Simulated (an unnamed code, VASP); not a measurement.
# CaMn2Bi2: VASP beside the unnamed code

One calculation is typed for both programs; each brings its own data sets. How far apart do they land? The cell is taken from a series of VASP runs on this material, whose earlier steps may have relaxed, scaled or displaced it; both programs get it as it stands. Valence electrons are named where the data sets of a main pair hold unlike numbers.

Main program and level: unnamed code; plane waves, with VASP 6.6.1 beside it; LDA, r2SCAN and PBEsol.

In doubt: warnings of the run leave room for a lower electronic state, so energies may not be the lowest and differences between runs may mislead.

### Step 1. The starting structure

It takes space group P-3m1 (No. 164, trigonal). Conventional cell: a = 4.626 Å, b = 4.626 Å, c = 7.729 Å, α = 90.00°, β = 90.00°, γ = 120.00°. Nearest to Bi lie 4 Mn at 2.86 to 2.87 Å and 3 Ca at 3.29 Å. Nearest to Mn lie 4 Bi at 2.86 to 2.87 Å. Nearest to Ca lie 6 Bi at 3.29 Å. Farther neighbours are not listed.

Coordinates:

```cif
data_structure
_symmetry_space_group_name_H-M 'P 1'
_symmetry_Int_Tables_number 1
_cell_length_a 4.6264
_cell_length_b 4.6264
_cell_length_c 7.7288
_cell_angle_alpha 90.000
_cell_angle_beta 90.000
_cell_angle_gamma 120.000
_cell_volume 143.26
loop_
_atom_site_label
_atom_site_type_symbol
_atom_site_fract_x
_atom_site_fract_y
_atom_site_fract_z
_atom_site_occupancy
Bi1 Bi 0.33333 0.66667 0.75119 1
Bi2 Bi 0.66667 0.33333 0.24881 1
Mn3 Mn 0.33333 0.66667 0.37927 1
Mn4 Mn 0.66667 0.33333 0.62074 1
Ca5 Ca 0.00000 0.00000 0.00000 1
```

### Step 2. The unnamed code: single point, LDA

The unnamed code runs on its default PAW (the set named soft_2) files.

With cell and atoms fixed, the geometry can't cause a difference; cores, projectors, grids and the points listed under the comparison can.

Input file input.yaml:

```yaml
crystal:
  lattice:
    - [4.6263818529, 0.0, 0.0]
    - [-2.3131909265, 4.0065642123, 0.0]
    - [0.0, 0.0, 7.728792]
  atoms:
    - { symbol: Bi, position: [0.3333333333, 0.6666666667, 0.751191] }
    - { symbol: Bi, position: [0.6666666667, 0.3333333333, 0.248809] }
    - { symbol: Mn, position: [0.3333333333, 0.6666666667, 0.379265], spin: 4.0 }
    - { symbol: Mn, position: [0.6666666667, 0.3333333333, 0.620735], spin: 4.0 }
    - { symbol: Ca, position: [0.0, 0.0, 0.0] }
hamiltonian:
  xc: lda
  pseudopotentials: { kind: paw }
magnetization:
  spin_polarized: true
kpoints:
  mp_grid: { grid: [8, 8, 4] }
scf:
  occupations: { method: methfessel_paxton, width: 0.1 }
  n_extra_bands: 11
output:
  forces: true
  stress: true
  eigenvalues: true
```

Started as:

```console
$ dft run input.yaml --threads 2 --pin off --max-ram 4608MiB --backend cpu --events-out ev --progress --plain --runs-dir out
```

Numbers of over 12 decimals in the logs are rounded to 6 here.

The log of the run:

```text
Warning: the band count 46 (scf.n_extra_bands) hosts the net moment |M| = 8.0000 μB (N_el = 70) but caps the reachable moment at 2·n_bands − N_el = 22.0000 μB, below the 47 bands that the automatic rule leaves for it — a moment growing past the seed, or the majority channel's smearing tail, pins there with fewer empty majority states than that count leaves; raise or omit scf.n_extra_bands unless the cap is intended
scf.n_extra_bands = 11 over 35 filled bands (N_el = 70.0): the run solves 46 bands
Engine: dft, aarch64-unknown-linux-gnu
Pseudopotentials: kind: paw
Pseudopotential: Bi, paw, valence charge 15, recommended cutoff 420 eV (normal), Bi.paw
Pseudopotential: Mn, paw, valence charge 15, recommended cutoff 420 eV (normal), Mn.paw
Pseudopotential: Ca, paw, valence charge 10, recommended cutoff 420 eV (normal), Ca.paw
Functional definition: SPW92
  exchange = slater_x
  correlation = pw_c
Crystal: 5 atoms, lattice volume = 143.260 Å³
Basis set: ecut = 420 eV, 2791 PW (Γ)
Bands: 46, of which v1, the nominal top of the filled ones, is band 35 counted from 1 (34 counted from 0)
Symmetry: 12 space group operations
Space group: P-3m1 (ITA 164), of the structure as read, at distance tolerance 5.2e-5 Å
Magnetic group: BNS 164.85 (UNI 1315), of the structure as read, at distance tolerance 5.2e-5 Å
k-points: 35 of 256
Non-local potential: Bi, projectors of the file, l = 0: 2, l = 1: 2, l = 2: 2, l = 3: 2
Non-local potential: Mn, projectors of the file, l = 0: 3, l = 1: 2, l = 2: 3, l = 3: 1
Non-local potential: Ca, projectors of the file, l = 0: 3, l = 1: 2, l = 2: 2
PAW form: soft (Blöchl's): semilocal exchange-correlation on the pseudo side does not see the compensation charge
PAW frozen core: Bi, regenerated for the run's functional, and the local potential with it (the file was generated under x = pbe(κ = 0.804, μ = 0.219515), c = pbe(β = 0.066725))
PAW frozen core: Mn, regenerated for the run's functional, and the local potential with it (the file was generated under x = pbe(κ = 0.804, μ = 0.219515), c = pbe(β = 0.066725))
PAW frozen core: Ca, regenerated for the run's functional, and the local potential with it (the file was generated under x = pbe(κ = 0.804, μ = 0.219515), c = pbe(β = 0.066725))
PAW one-centre angular grid: Bi, 590 points (default); XC on 64 Gauss nodes
PAW one-centre angular grid: Mn, 590 points (default); XC on 64 Gauss nodes
PAW one-centre angular grid: Ca, 110 points (default); XC on 64 Gauss nodes
Initial density: superposition of atomic densities (chi_scale 0.1, normalization cell, long waves kept (reshape's long-wave potential 0.06 eV rms))
Starting moments: Σ|m| = 8 μB on 2 of 5 sites
Initial wavefunctions: pseudopotential atomic-orbital guess
Functional: x = slater, c = lda
SCF iter   1: F=—  HF=-33625.855212 eV  |F-HF|=—  |Δ(HF+E_count)|=         —  Δρ=4.52e-2 (↑4.52e-2 ↓2.06e-2)  dr2=6.13e0  dr2_m=8.27e-1  M=9.155 μB ∫|m|=9.200 μB  β_m=0.30  ethr=3.10e-3  ⟨swp⟩=10.2  Hψ=15209  notcnv=0
Mixer restart at iter 1: flushing history
preconditioner: auto → Kerker (q_TF=auto, 2.421 Å⁻¹)  [metal: Δε(μ)=0.016 eV  Ē_g=12.552 eV  σ=0.100 eV  W_gap=0.09  n_scr=34 (ndim 8)  ℏωp=21.0 eV  f_vac=0.005  D(μ)=5.61/eV (n_scr^D=36)]
spin=Collinear: Kerker preconditioning applied to the charge; magnetization (m = ρ↑ − ρ↓) channel mixes plain (no charge-response kernel on spin).
SCF iter   2: F=—  HF=-33625.477324 eV  |F-HF|=—  |Δ(HF+E_count)|=   3.78e-1  Δρ=2.46e-2 (↑2.46e-2 ↓1.38e-2)  dr2=2.49e0  dr2_m=2.59e-1  M=9.111 μB ∫|m|=9.157 μB  β_m=0.49  ethr=3.10e-3  ⟨swp⟩=2.8  Hψ=5266  notcnv=0  defer=231
SCF iter   3: F=—  HF=-33625.356038 eV  |F-HF|=—  |Δ(HF+E_count)|=   1.21e-1  Δρ=5.40e-3 (↑4.30e-3 ↓5.40e-3)  dr2=2.49e-1  dr2_m=2.46e-3  M=8.941 μB ∫|m|=9.016 μB  β_m=0.60  ethr=3.10e-3  ⟨swp⟩=3.5  Hψ=5390  notcnv=0  defer=230
SCF iter   4: F=—  HF=-33625.364829 eV  |F-HF|=—  |Δ(HF+E_count)|=   8.79e-3  Δρ=4.66e-3 (↑4.66e-3 ↓2.78e-3)  dr2=4.06e-2  dr2_m=1.16e-2  M=8.872 μB ∫|m|=8.966 μB  β_m=0.80  ethr=3.56e-4  ⟨swp⟩=2.4  Hψ=4923  notcnv=0  defer=230
SCF iter   5: F=—  HF=-33625.347720 eV  |F-HF|=—  |Δ(HF+E_count)|=   1.71e-2  Δρ=9.84e-4 (↑9.18e-4 ↓9.84e-4)  dr2=5.63e-3  dr2_m=5.61e-4  M=8.877 μB ∫|m|=8.973 μB  β_m=0.78  ethr=5.79e-5  ⟨swp⟩=2.1  Hψ=5283  notcnv=0  defer=237
SCF iter   6: F=—  HF=-33625.347667 eV  |F-HF|=—  |Δ(HF+E_count)|=   5.31e-5  Δρ=1.01e-3 (↑4.55e-4 ↓1.01e-3)  dr2=4.19e-3  dr2_m=3.77e-4  M=8.902 μB ∫|m|=8.994 μB  β_m=0.89  ethr=8.04e-6  ⟨swp⟩=2.1  Hψ=4246  notcnv=0  defer=237
SCF iter   7: F=—  HF=-33625.347804 eV  |F-HF|=—  |Δ(HF+E_count)|=   1.37e-4  Δρ=4.28e-4 (↑2.56e-4 ↓4.28e-4)  dr2=4.22e-4  dr2_m=1.35e-4  M=8.910 μB ∫|m|=9.000 μB  β_m=0.94  ethr=5.98e-6  ⟨swp⟩=2.0  Hψ=3984  notcnv=0  defer=237
SCF iter   8: F=—  HF=-33625.347825 eV  |F-HF|=—  |Δ(HF+E_count)|=   2.01e-5  Δρ=1.22e-4 (↑1.07e-4 ↓1.22e-4)  dr2=6.17e-5  dr2_m=1.24e-5  M=8.901 μB ∫|m|=8.993 μB  β_m=0.97  ethr=6.03e-7  ⟨swp⟩=2.0  Hψ=3928  notcnv=0  defer=237
SCF iter   9: F=—  HF=-33625.332633 eV  |F-HF|=—  |Δ(HF+E_count)|=         —  Δρ=1.11e-3 (↑3.82e-4 ↓1.11e-3)  dr2=1.14e-3  dr2_m=6.57e-4  M=8.944 μB ∫|m|=9.028 μB  β_m=0.97  ethr=8.82e-8  ⟨swp⟩=2.3  Hψ=4396  notcnv=0  defer=237
Mixer restart at iter 9: flushing history
iteration 9: the input's own smearing fills from here on; a Gaussian of 0.1 eV has filled iterations ahead of it
SCF iter  10: F=—  HF=-33625.333093 eV  |F-HF|=—  |Δ(HF+E_count)|=   4.61e-4  S|Δr|=    0.00e0  Δρ=7.24e-4 (↑6.41e-4 ↓7.24e-4)  dr2=2.47e-3  dr2_m=2.45e-5  M=8.924 μB ∫|m|=9.008 μB  β_m=0.81  ethr=8.82e-8  ⟨swp⟩=3.0  Hψ=6094  notcnv=0  defer=237
SCF iter  11: F=—  HF=-33625.332957 eV  |F-HF|=—  |Δ(HF+E_count)|=   1.36e-4  S|Δr|=    0.00e0  Δρ=7.84e-4 (↑2.40e-4 ↓7.84e-4)  dr2=1.73e-3  dr2_m=1.33e-4  M=8.960 μB ∫|m|=9.041 μB  β_m=0.68  ethr=8.82e-8  ⟨swp⟩=3.0  Hψ=6332  notcnv=0  defer=236
SCF iter  12: F=—  HF=-33625.332808 eV  |F-HF|=—  |Δ(HF+E_count)|=   1.49e-4  S|Δr|=    0.00e0  Δρ=3.25e-4 (↑1.09e-4 ↓3.25e-4)  dr2=3.18e-4  dr2_m=2.12e-5  M=8.953 μB ∫|m|=9.034 μB  β_m=0.63  ethr=8.82e-8  ⟨swp⟩=2.0  Hψ=5483  notcnv=0  defer=236
SCF iter  13: F=—  HF=-33625.332776 eV  |F-HF|=—  |Δ(HF+E_count)|=   3.27e-5  S|Δr|=    0.00e0  Δρ=6.41e-5 (↑2.62e-5 ↓6.41e-5)  dr2=1.47e-5  dr2_m=6.89e-7  M=8.948 μB ∫|m|=9.030 μB  β_m=0.82  ethr=8.82e-8  ⟨swp⟩=2.0  Hψ=3803  notcnv=0  defer=236
SCF iter  14: F=—  HF=-33625.332774 eV  |F-HF|=—  |Δ(HF+E_count)|=   1.51e-6  S|Δr|=    0.00e0  Δρ=8.89e-6 (↑5.16e-6 ↓8.89e-6)  dr2=5.04e-7  dr2_m=8.42e-9  M=8.946 μB ∫|m|=9.029 μB  β_m=0.91  ethr=2.10e-8  ⟨swp⟩=1.9  Hψ=3388  notcnv=0  defer=236
SCF iter  15: F=—  HF=-33625.332774 eV  |F-HF|=—  |Δ(HF+E_count)|=   4.60e-8  S|Δr|=    0.00e0  Δρ=3.22e-6 (↑3.22e-6 ↓2.30e-6)  dr2=1.12e-7  dr2_m=7.34e-10  M=8.946 μB ∫|m|=9.028 μB  β_m=0.95  ethr=7.20e-10  ⟨swp⟩=2.0  Hψ=3692  notcnv=0  defer=236
SCF iter  16: F=-33625.332774 eV  HF=-33625.332774 eV  |F-HF|=1.15e-8  |Δ(HF+E_count)|=   4.31e-9  S|Δr|=    0.00e0  Δρ=1.56e-6 (↑1.56e-6 ↓6.51e-7)  dr2=1.16e-8  dr2_m=4.16e-10  M=8.946 μB ∫|m|=9.028 μB  ethr=1.43e-10  ⟨swp⟩=11.7  Hψ=12671  notcnv=0
SCF 1 converged in 16 iterations: F = -33625.332774 eV  dr2 = 1.16e-8
  greatest PAW one-centre occupation: 1.004 electrons in one spin orbital (limit 2), on the Mn atom at site 3 (counted from 0), in its partial waves of l = 1
WARN: an SCF from antiferromagnetic starting moments (0.00, 0.00, -4.05, 4.05, 0.00 Bohr magnetons, atom by atom) was not made, by what the run has read of turns of its moments that order reads lower: the deck asks for what bars it, or types moments that do (magnetization.spin_polarized, in the input reference, names some of the keys), or the run goes by scf.lower_state_search: light, the default, which as a rule tries one only behind a close that has lost an order of both signs, or on which an open d or half-filled 4f shell of a PAW file has lost a moment that was set nearer to Hund's than to what is left; [rest of the remark cut]
this state was not tested for a lower state beside it, because cold or Methfessel-Paxton smearing, or corrected tetrahedra, fill the levels in a way that the test cannot read (fill_not_monotonic; see scf.lower_state_search)
SCF converged after 16 iterations
Magnetization: 8.9464 μB (39.4732 up, 30.5268 down)
Absolute magnetization: 9.0309 μB (∫|ρ↑−ρ↓|, with the PAW one-centre terms)
Spin contamination: 0.1671 ħ² per cell (⟨S²⟩ above its minimum at these occupations)
Per-site moments (μB) at R_I (Å): [(-0.00311099, 1.177691), (-0.00311099, 1.177691), (4.085336, 1.177691), (4.085336, 1.177691), (0.068330, 1.357643)]
Free energy (F): -33625.332774 eV
Harris-Foulkes:  -33625.332774 eV  (|F-HF|=1.15e-8)
Internal energy: -33625.335174 eV  (E = F + TS)
E sigma→0 (E₀):  -33625.333374 eV
Entropy (-TS):   0.002400 eV (0.480 meV/atom)
Fermi energy:    8.843987 eV
--- Per-component energies (eV) ---
  E_band       = -1028.836835
  E_kinetic    = 1485.110883
  E_local      = -9407.651336  (includes V_loc(G=0)·N_el)
  E_nonlocal   = 1700.929716
  E_hartree    = 3596.403444
  E_xc         = -653.269790
  E_vxc        = -738.939576  (∫ρ·V_xc dr)
  E_paw        = -24020.278991  (= ΣΔE_a)
  E_vpaw       = -1261.084769  (= ΣTr[D̂ρ^β])
  E_aug_tail   = -0.001095  (compensation charges beyond the density's cutoff)
  E_ewald      = -6327.619307
  E_core_change = 1.041302  (= ΣΔE_core)
  E_smearing   = 0.002400  (= −TS)
  E_closure    = -0.000000  (closes the sum)
  Σ components = -33625.332774   (vs F -33625.332774, Δ=0.00e0)
--- Forces (eV/Å), atoms counted from 1 ---
  atom   1  Bi    -0.00000000     0.00000000    -0.33947186
  atom   2  Bi     0.00000000    -0.00000000     0.33947186
  atom   3  Mn    -0.00000000    -0.00000000     0.08777901
  atom   4  Mn     0.00000000     0.00000000    -0.08777901
  atom   5  Ca     0.00000000     0.00000000     0.00000000
  max |Σ_I F_I| component: 9.25e-18 eV/Å
--- Stress (GPa, compression-positive) ---
       -4.743930       0.000000      -0.000000
        0.000000      -4.743930       0.000000
       -0.000000       0.000000      -4.730426
  P = ⅓ Tr σ = -4.7394 GPa (-47.394 kbar)
--- Band table (eV; the first three rows and the last of 70) ---
  k-point 0 ↑: bands = [... 31 lower, 6.0063, 6.3133, 6.4080, 6.4080, 8.5961, 8.5961, 9.4347, 9.5687, ... 7 higher]
  k-point 1 ↑: bands = [... 31 lower, 6.0277, 6.3044, 6.4011, 6.4011, 8.4014, 8.7255, 8.7255, 9.7182, ... 7 higher]
  k-point 2 ↑: bands = [... 31 lower, 6.0487, 6.2945, 6.3940, 6.3940, 7.9045, 8.9774, 8.9774, 9.3189, ... 7 higher]
  k-point 34 ↓: bands = [... 31 lower, 9.0121, 9.0900, 9.1035, 9.6220, 9.7543, 9.8508, 10.0981, 10.3066, ... 7 higher]
```

The job ended after 19 s (2 threads of Arm Neoverse V2, shared host; peak memory 0.63 GiB; 37 s of CPU time).

The run ends at a pressure of -4.74 GPa, with forces up to 0.34 eV/Å.

(Part 1 of 3 ends here.)

[Lines on the potential files, build, host, timing and source positions are cut from VASP's logs without a mark.]

[Logs are printed without paths, hosts, clocks, repeated set-up lines and the standing remarks that a program may print on its own settings, such as how far it seeks lower states.]

[Hosts, paths, dates, database ids (printed as entryN), source tags and the programs' standing remarks are cut or masked in the printed files.]

[VASP runs that did not converge can be left out without a line of their own.]
